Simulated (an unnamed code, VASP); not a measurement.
**Cross-check of Si70H22O39 (amorphous SiO2 on Si(100), 5.3 A) between VASP and the unnamed code**

Wanted: the spread between two codes on one cell, functional and k mesh. The cell is taken from a series of runs on this material, whose earlier steps may have relaxed, scaled, displaced or heated it; both programs get it as it stands.

Calculated with the unnamed code; plane waves, with VASP 6.6.1 beside it; PBE.

### 1. The structure

The cell holds 131 atoms: 70 Si, 22 H and 39 O. Cell: a = 10.900 Å, b = 10.900 Å, c = 29.357 Å, α = 90.0°, β = 90.0°, γ = 90.0°. It derives from Si (7 planes of diamond Si(100)). A slab of 7 planes of diamond Si(100) (starting lattice constant a = 5.45 A), 10.90 x 10.90 A in plane, H on the bonds of its bottom face. 59 atoms (14 Si, 39 O, 6 H) packed at random on it at 2.2 g/cm^3 (a layer of 6.5 A) and pushed apart as soft spheres. Langevin MD at fixed cell with the MACE-MP-0b2 small potential (Batatia et al., arXiv:2401.00096), steps of 1 fs: 0.42 ps at 3200 K with the crystal held, 3200 to 800 K in 1.2 ps with the crystal held, 800 to 300 K in 0.6 ps with its inner planes held; soft walls kept the melt out of the crystal while it was held; a soft lid kept the melt together. Then the atoms relaxed with the bottom plane held, under. Vacuum lies along c.

### 2. The unnamed code: single point, PBE

The unnamed code runs on its default PAW (the set named soft_2) files.

A single point takes one fixed geometry, so differences don't come from the geometry; what else differs is listed under the comparison.

The input, input.yaml:

```yaml
crystal:
  lattice:
    - [10.9, 0.0, 0.0]
    - [0.0, 10.9, 0.0]
    - [0.0, 0.0, 29.35705]
  atoms:
    - { symbol: Si, position: [0.00032, 0.99998, 0.22463] }
    - { symbol: Si, position: [0.12505, 0.12505, 0.08519] }
    - { symbol: Si, position: [5.0e-05, 0.25005, 0.1316] }
    - { symbol: Si, position: [0.12478, 0.37239, 0.17828] }
    - { symbol: Si, position: [0.25005, 5.0e-05, 0.1316] }
    - { symbol: Si, position: [0.37677, 0.12294, 0.17792] }
    - { symbol: Si, position: [0.25148, 0.24562, 0.22413] }
    - { symbol: Si, position: [0.37505, 0.37505, 0.08519] }
    - { symbol: Si, position: [0.13163, 0.11255, 0.27186] }
    - { symbol: Si, position: [0.98776, 0.22991, 0.31198] }
    - { symbol: Si, position: [0.0697, 0.34927, 0.36886] }
    - { symbol: Si, position: [0.25197, 0.98556, 0.32313] }
    - { symbol: Si, position: [0.34164, 0.2198, 0.37916] }
    - { symbol: Si, position: [0.38288, 0.37401, 0.26582] }
    - { symbol: Si, position: [0.9917, 0.491, 0.22415] }
    - { symbol: Si, position: [0.12505, 0.62505, 0.08519] }
    - { symbol: Si, position: [5.0e-05, 0.75005, 0.1316] }
    - { symbol: Si, position: [0.12333, 0.87633, 0.17719] }
    - { symbol: Si, position: [0.25005, 0.50005, 0.1316] }
    - { symbol: Si, position: [0.37704, 0.62614, 0.17745] }
    - { symbol: Si, position: [0.25149, 0.75338, 0.22238] }
    - { symbol: Si, position: [0.37505, 0.87505, 0.08519] }
    - { symbol: Si, position: [0.11657, 0.62849, 0.26473] }
    - { symbol: Si, position: [0.01039, 0.74801, 0.31747] }
    - { symbol: Si, position: [0.17541, 0.81548, 0.36553] }
    - { symbol: Si, position: [0.27065, 0.5243, 0.30096] }
    - { symbol: Si, position: [0.38965, 0.59204, 0.35973] }
    - { symbol: Si, position: [0.37789, 0.87567, 0.271] }
    - { symbol: Si, position: [0.50237, 0.00529, 0.22706] }
    - { symbol: Si, position: [0.62505, 0.12505, 0.08519] }
[... 95 atom lines left out ...]
    - { symbol: H, position: [0.04338, 0.08528, 0.5398] }
    - { symbol: H, position: [0.5454, 0.49058, 0.51223] }
    - { symbol: H, position: [0.78853, 0.04275, 0.46214] }
    - { symbol: H, position: [0.03046, 0.00819, 0.64861] }
    - { symbol: H, position: [0.0101, 0.95083, 0.4254] }
    - { symbol: H, position: [0.45122, 0.19047, 0.48829] }
kpoints:
  mp_grid: { grid: [1, 1, 1] }
hamiltonian:
  xc: pbe
scf:
  occupations: { method: fermi_dirac, width: 0.025 }
output:
  forces: true
  eigenvalues: true
```

Launch:

```console
> dft run input.yaml --threads 8 --pin off --max-ram 15872MiB --backend cpu --events-out ev --progress --plain --runs-dir out
```

Numbers of over 12 decimals in the logs are rounded to 6 here.

Output:

```text
Engine: dft, aarch64-unknown-linux-gnu
Pseudopotentials: kind: paw
Pseudopotential: Si, paw, valence charge 4, recommended cutoff 420 eV (normal), Si.paw
Pseudopotential: H, paw, valence charge 1, recommended cutoff 420 eV (normal), H.paw
Pseudopotential: O, paw, valence charge 6, recommended cutoff 420 eV (normal), O.paw
Functional definition: PBE
  parameter kappa = 0.804
  parameter beta = 0.066725
  exchange = pbe_x(kappa = kappa, mu = beta*pi^2/3)
  correlation = pbe_c(beta = beta)
Crystal: 131 atoms, lattice volume = 3487.911 Å³
Basis set: ecut = 420 eV, 68187 PW (Γ), exchange–correlation on 150×150×400 points (8 copies of the dense FFT grid, shifted against one another)
Bands: 399, of which v1, the nominal top of the filled ones, is band 268 counted from 1 (267 counted from 0)
Symmetry: 1 space group operations
Space group: P1 (ITA 1), of the structure as read, at distance tolerance 1.5e-4 Å
k-points: 1
Non-local potential: Si, projectors of the file, l = 0: 2, l = 1: 2, l = 2: 2
Non-local potential: H, projectors of the file, l = 0: 2, l = 1: 1
Non-local potential: O, projectors of the file, l = 0: 2, l = 1: 2, l = 2: 1
PAW form: soft (Blöchl's): semilocal exchange-correlation on the pseudo side does not see the compensation charge
PAW one-centre angular grid: Si, 110 points (default); XC on 64 Gauss nodes
PAW one-centre angular grid: H, 110 points (default); XC on 64 Gauss nodes
PAW one-centre angular grid: O, 110 points (default); XC on 64 Gauss nodes
Initial density: superposition of atomic densities (neutral atoms: chi_scale 0, normalization atom), corrected by the library's trained network
Initial wavefunctions: pseudopotential atomic-orbital guess
Functional: x = pbe(κ = 0.804, μ = 0.219515), c = pbe(β = 0.066725)
SCF iter   1: F=—  HF=-67002.953164 eV  |F-HF|=—  |Δ(HF+E_count)|=         —  Δρ=6.07e-3  dr2=6.99e0  ethr=1.77e-3  ⟨swp⟩=7.0  Hψ=1995  notcnv=0  defer=107
preconditioner: auto → Resta (q_TF=auto, 1.997 Å⁻¹)  ε∞=3.1  [insulator: Δε(μ)=0.432 eV  Ē_g=9.360 eV  σ=0.025 eV  W_gap=1.00  n_scr=470 (ndim 8)  ℏωp=13.7 eV  f_vac=0.413  D(μ)=0.03/eV (n_scr^D=0)  ε∞_Penn≈3.1  vacuum switching on, ρ_ref=6.4e-3 e/Å³]
SCF iter   2: F=—  HF=-67009.880832 eV  |F-HF|=—  |Δ(HF+E_count)|=    6.93e0  Δρ=4.16e-2  dr2=1.84e2  ethr=1.30e-3  ⟨swp⟩=3.0  Hψ=702  notcnv=0  defer=119  recentre
preconditioner: auto → LDOS  [metal: Δε(μ)=0.049 eV  Ē_g=9.074 eV  σ=0.025 eV  W_gap=0.45  n_scr=470 (ndim 8)  ℏωp=13.7 eV  f_vac=0.414  D(μ)=33.81/eV (n_scr^D=144)  β→1.0]
SCF iter   3: F=—  HF=-67002.793677 eV  |F-HF|=—  |Δ(HF+E_count)|=    7.09e0  Δρ=5.53e-3  dr2=5.81e0  ethr=1.30e-3  ⟨swp⟩=3.0  Hψ=1009  notcnv=0  defer=119
SCF iter   4: F=—  HF=-67002.454509 eV  |F-HF|=—  |Δ(HF+E_count)|=   3.39e-1  Δρ=2.62e-3  dr2=1.23e0  ethr=1.08e-3  ⟨swp⟩=2.0  Hψ=296  notcnv=0  defer=31
automatic band count: iteration 4 solves 311 bands in place of 399: the levels show a gap, and the empty bands left out lie too high to hold charge; the band table lists the bands solved (type scf.n_extra_bands for more)
SCF iter   5: F=—  HF=-67002.450075 eV  |F-HF|=—  |Δ(HF+E_count)|=   4.43e-3  Δρ=1.61e-2  dr2=1.73e1  ethr=2.30e-4  ⟨swp⟩=3.0  Hψ=403  notcnv=0  defer=32  recentre
SCF iter   6: F=—  HF=-67002.255559 eV  |F-HF|=—  |Δ(HF+E_count)|=   1.95e-1  Δρ=1.73e-3  dr2=1.30e-1  ethr=2.30e-4  ⟨swp⟩=2.0  Hψ=282  notcnv=0  defer=32
SCF iter   7: F=—  HF=-67002.249467 eV  |F-HF|=—  |Δ(HF+E_count)|=   6.09e-3  Δρ=3.44e-3  dr2=7.05e-1  ethr=2.43e-5  ⟨swp⟩=3.0  Hψ=521  notcnv=0  defer=32  recentre
SCF iter   8: F=—  HF=-67002.242894 eV  |F-HF|=—  |Δ(HF+E_count)|=   6.57e-3  Δρ=2.92e-3  dr2=6.82e-1  ethr=2.43e-5  ⟨swp⟩=2.0  Hψ=590  notcnv=0  defer=32
SCF iter   9: F=—  HF=-67002.240269 eV  |F-HF|=—  |Δ(HF+E_count)|=   2.63e-3  Δρ=2.35e-3  dr2=3.79e-1  ethr=2.43e-5  ⟨swp⟩=5.0  Hψ=828  notcnv=0  defer=120
automatic band count: iteration 9 solves 399 bands in place of 311: the levels no longer show a gap clear of their residuals, so the SCF keeps every band
SCF iter  10: F=—  HF=-67002.235839 eV  |F-HF|=—  |Δ(HF+E_count)|=   4.43e-3  Δρ=1.57e-3  dr2=1.75e-1  ethr=2.43e-5  ⟨swp⟩=1.0  Hψ=459  notcnv=0  defer=120
SCF iter  11: F=—  HF=-67002.233385 eV  |F-HF|=—  |Δ(HF+E_count)|=   2.45e-3  Δρ=7.71e-4  dr2=4.10e-2  ethr=2.43e-5  ⟨swp⟩=1.0  Hψ=279  notcnv=0  defer=120
SCF iter  12: F=—  HF=-67002.232785 eV  |F-HF|=—  |Δ(HF+E_count)|=   6.00e-4  Δρ=3.53e-4  dr2=7.82e-3  ethr=7.64e-6  ⟨swp⟩=1.0  Hψ=279  notcnv=0  defer=120
SCF iter  13: F=—  HF=-67002.232749 eV  |F-HF|=—  |Δ(HF+E_count)|=   3.58e-5  Δρ=1.90e-4  dr2=1.24e-3  ethr=1.46e-6  ⟨swp⟩=2.0  Hψ=329  notcnv=0  defer=120
SCF iter  14: F=—  HF=-67002.232758 eV  |F-HF|=—  |Δ(HF+E_count)|=   8.55e-6  Δρ=1.03e-4  dr2=2.59e-4  ethr=2.32e-7  ⟨swp⟩=2.0  Hψ=502  notcnv=0  defer=120
[...]
atom  39  Si    -0.30433940     0.05630013    -0.14860450
  atom  40  Si     0.12464375    -0.07322729     0.40901001
  atom  41  Si     1.56414460    -1.44787509     5.91373445
  atom  42  Si     0.05435526     0.17199296     0.01651231
  atom  43  Si    -0.01516176    -0.12493174     0.09791211
  atom  44  Si     0.49743758     0.43905576     0.22008650
  atom  45  Si     0.22708955     0.33820743    -0.18472164
  atom  46  Si    -0.01648245     0.00556654    -0.02490795
  atom  47  Si     0.00689060    -0.03093104    -0.33917111
  atom  48  Si    -0.01920945    -0.04397661    -0.02871638
  atom  49  Si    -0.02804401    -0.01269135    -0.00267075
  atom  50  Si     0.44902900     0.47918496     0.21552765
  atom  51  Si     0.01964740     0.03145864     0.00071499
  atom  52  Si    -0.23017462    -0.06462297     0.54612545
  atom  53  Si     0.92615231    -0.04608319     6.33952351
  atom  54  Si    -0.02014835    -0.24425095     0.22314173
  atom  55  Si     0.83244330    -0.34415488     4.93737791
  atom  56  Si     0.01415806    -0.06157414     0.04129521
  atom  57  H     -0.00982798     0.01477638     0.01904597
  atom  58  H     -0.00203500    -0.00341943     0.01980507
  atom  59  H      0.01067401    -0.00798468     0.01512958
  atom  60  H      0.00216598    -0.00068211     0.01739489
  atom  61  H     -0.00156699     0.01004910     0.01719184
  atom  62  H     -0.01165269     0.01124459     0.02080155
[...]
atom 124  O     -1.27622940     1.82527578    -2.60928995
  atom 125  O      0.08819427    -0.02176697     0.12069138
  atom 126  H     -0.02709460     0.07082733    -0.10510671
  atom 127  H     -0.03721088     0.08807537     0.34355943
  atom 128  H      0.37423949     0.39162201    -0.52375447
  atom 129  H     -0.05650628    -0.00321946    -0.03668339
  atom 130  H     -0.38908206     0.04084896     0.31134097
  atom 131  H      0.33376772    -0.23923667     0.41151105
  max |Σ_I F_I| component: 1.14e-4 eV/Å
--- Band table (eV) ---
  k-point 0: bands = [... 264 lower, -0.0350, -0.0176, 0.0344, 0.1291, 0.2061, 0.4114, 0.5303, 0.6137, ... 127 higher]
```

It took 61 s on 8 threads of Arm Neoverse N1, shared host; peak memory 4 GiB.

### 3. VASP: single point, PBE

The same cell, functional, mesh and smearing now go to VASP, with its own data sets.

Lines of VASP's logs that name or quote its potential files are left out.

The input, INCAR:

```
SYSTEM = Si70H22O39
PREC = Accurate
ENCUT = 520
EDIFF = 1E-06
NELM = 120
ISMEAR = -1
SIGMA = 0.025
LREAL = Auto
ALGO = Normal
GGA = PE
NBANDS = 359
LORBIT = 11
LWAVE = .FALSE.
LCHARG = .FALSE.
ISIF = 2
LASPH = .TRUE.
GGA_COMPAT = .FALSE.
```

The input, POSCAR:

```
Si70H22O39
1.0
   10.9000000000      0.0000000000      0.0000000000
    0.0000000000     10.9000000000      0.0000000000
    0.0000000000      0.0000000000     29.3570500000
Si H O
70 22 39
Direct
    0.0003200000      0.9999800000      0.2246300000
    0.1250500000      0.1250500000      0.0851900000
    0.0000500000      0.2500500000      0.1316000000
    0.1247800000      0.3723900000      0.1782800000
    0.2500500000      0.0000500000      0.1316000000
    0.3767700000      0.1229400000      0.1779200000
    0.2514800000      0.2456200000      0.2241300000
    0.3750500000      0.3750500000      0.0851900000
    0.1316300000      0.1125500000      0.2718600000
    0.9877600000      0.2299100000      0.3119800000
    0.0697000000      0.3492700000      0.3688600000
    0.2519700000      0.9855600000      0.3231300000
    0.3416400000      0.2198000000      0.3791600000
    0.3828800000      0.3740100000      0.2658200000
    0.9917000000      0.4910000000      0.2241500000
    0.1250500000      0.6250500000      0.0851900000
    0.0000500000      0.7500500000      0.1316000000
    0.1233300000      0.8763300000      0.1771900000
    0.2500500000      0.5000500000      0.1316000000
    0.3770400000      0.6261400000      0.1774500000
    0.2514900000      0.7533800000      0.2223800000
    0.3750500000      0.8750500000      0.0851900000
    0.1165700000      0.6284900000      0.2647300000
    0.0103900000      0.7480100000      0.3174700000
    0.1754100000      0.8154800000      0.3655300000
    0.2706500000      0.5243000000      0.3009600000
    0.3896500000      0.5920400000      0.3597300000
    0.3778900000      0.8756700000      0.2710000000
    0.5023700000      0.0052900000      0.2270600000
    0.6250500000      0.1250500000      0.0851900000
[... 95 atom lines left out ...]
    0.6695700000      0.3185400000      0.5832700000
    0.9325800000      0.9994600000      0.6433000000
    0.7662500000      0.9705100000      0.4804300000
    0.1593500000      0.0164800000      0.6440100000
    0.0562800000      0.4962500000      0.3750400000
    0.2763300000      0.6110700000      0.5656800000
```

The input, KPOINTS:

```
Automatic mesh
0
Gamma
1 1 1
0 0 0
```

Potentials, in the order of the species: Si, H and O (PBE family, release 64).

Launch:

```console
> export OMP_NUM_THREADS=3
> mpirun -np 1 vasp_gam
```

Output:

```text
[banner, memory and clock lines left out]
running    1 mpi-ranks, on    1 nodes
[...]
Offloading initialized ...    1 GPUs detected
[...]
LDA part: xc-table for (Slater+PW92), standard interpolation
 POSCAR, INCAR and KPOINTS ok, starting setup
[...]
entering main loop
       N       E                     dE             d eps       ncg     rms          rms(c)
DAV:   1     0.445376490395E+04    0.44538E+04   -0.24624E+05   726   0.129E+03
DAV:   2    -0.138117761867E+03   -0.45919E+04   -0.43268E+04   917   0.277E+02
DAV:   3    -0.813676706311E+03   -0.67556E+03   -0.66953E+03   892   0.112E+02
DAV:   4    -0.839794301235E+03   -0.26118E+02   -0.26040E+02   852   0.243E+01
[...]
DAV:  43    -0.761079649112E+03   -0.20742E-05   -0.38283E-07   540   0.651E-04    0.553E-03
DAV:  44    -0.761079650268E+03   -0.11558E-05   -0.79938E-08   484   0.430E-04    0.450E-03
DAV:  45    -0.761079650814E+03   -0.54651E-06   -0.96700E-08   484   0.327E-04
   1 F= -.76107965E+03 E0= -.76105519E+03  d E =-.489212E-01
```

Hardware: 1 × NVIDIA H100 80GB HBM3 (shared with other runs) with 1 MPI rank × 3 threads of AMD EPYC 7R13 (Zen 3), shared host.

From OUTCAR (step 3):

```text
  FREE ENERGIE OF THE ION-ELECTRON SYSTEM (eV)
  ---------------------------------------------------
  free  energy   TOTEN  =      -761.0796508144 eV

  energy  without entropy=     -761.0307296437  energy(sigma->0) =     -761.05519023

[... 1 further part left out ...]
```

### 4. Comparison

Known differences besides the potentials themselves: the cutoff is 420 eV in the unnamed code and 520 eV in VASP (PREC = Accurate, projectors in real space). Total energies have different zeros and are not compared.

The two programs side by side:

```
              quantity  unnamed  VASP  difference
gap on the k mesh (eV)   0.077  0.076      +0.001
```

Forces on 9 of the 131 atoms, those with the largest forces and the largest differences (eV/Å; atoms numbered as in POSCAR):

```
atom         unnamed x, y, z            VASP x, y, z
Si11    1.643, -0.979, 6.623    1.630, -1.045, 6.597
Si13    -0.614, 1.666, 6.064    -0.554, 1.768, 6.042
Si25   -0.361, -0.135, 5.626   -0.370, -0.116, 5.602
Si41    1.564, -1.448, 5.914    1.559, -1.442, 5.885
Si53    0.926, -0.046, 6.340    0.917, -0.042, 6.293
Si55    0.832, -0.344, 4.937    0.811, -0.315, 4.928
Si68  -0.127, -0.101, -0.277  -0.096, -0.130, -0.405
O113  -0.790, -2.799, -3.648  -0.821, -2.909, -3.645
O129     0.032, 0.010, 0.135    -0.035, 0.015, 0.268
```

The forces differ by 25 meV/Å r.m.s., which is 2.4 % of the r.m.s. force of 1.030 eV/Å (both taken over all components). A gap on the mesh is an upper bound, since the band edges may lie between its points. Where the cell holds vacuum, a pressure given here is an average over it and none of the material.

### 5. Results

| Item | Value |
| --- | --- |
| r.m.s. force difference (single point, PBE) | 2.4 % of the r.m.s. force |

In words: The r.m.s. force difference is 2.4 % of the r.m.s. force (single point, PBE), within the 3 % picked in this series as the mark of a large difference. How closely two codes agree says nothing of how well the functional describes the real material.

[Lines on the potential files, build, host, timing and source positions are cut from VASP's logs without a mark.]

[Logs are printed without paths, hosts, clocks, repeated set-up lines and the standing remarks that a program may print on its own settings, such as how far it seeks lower states.]

[Hosts, paths, dates, database ids (printed as entryN), source tags and the programs' standing remarks are cut or masked in the printed files.]

[VASP runs that did not converge can be left out without a line of their own.]
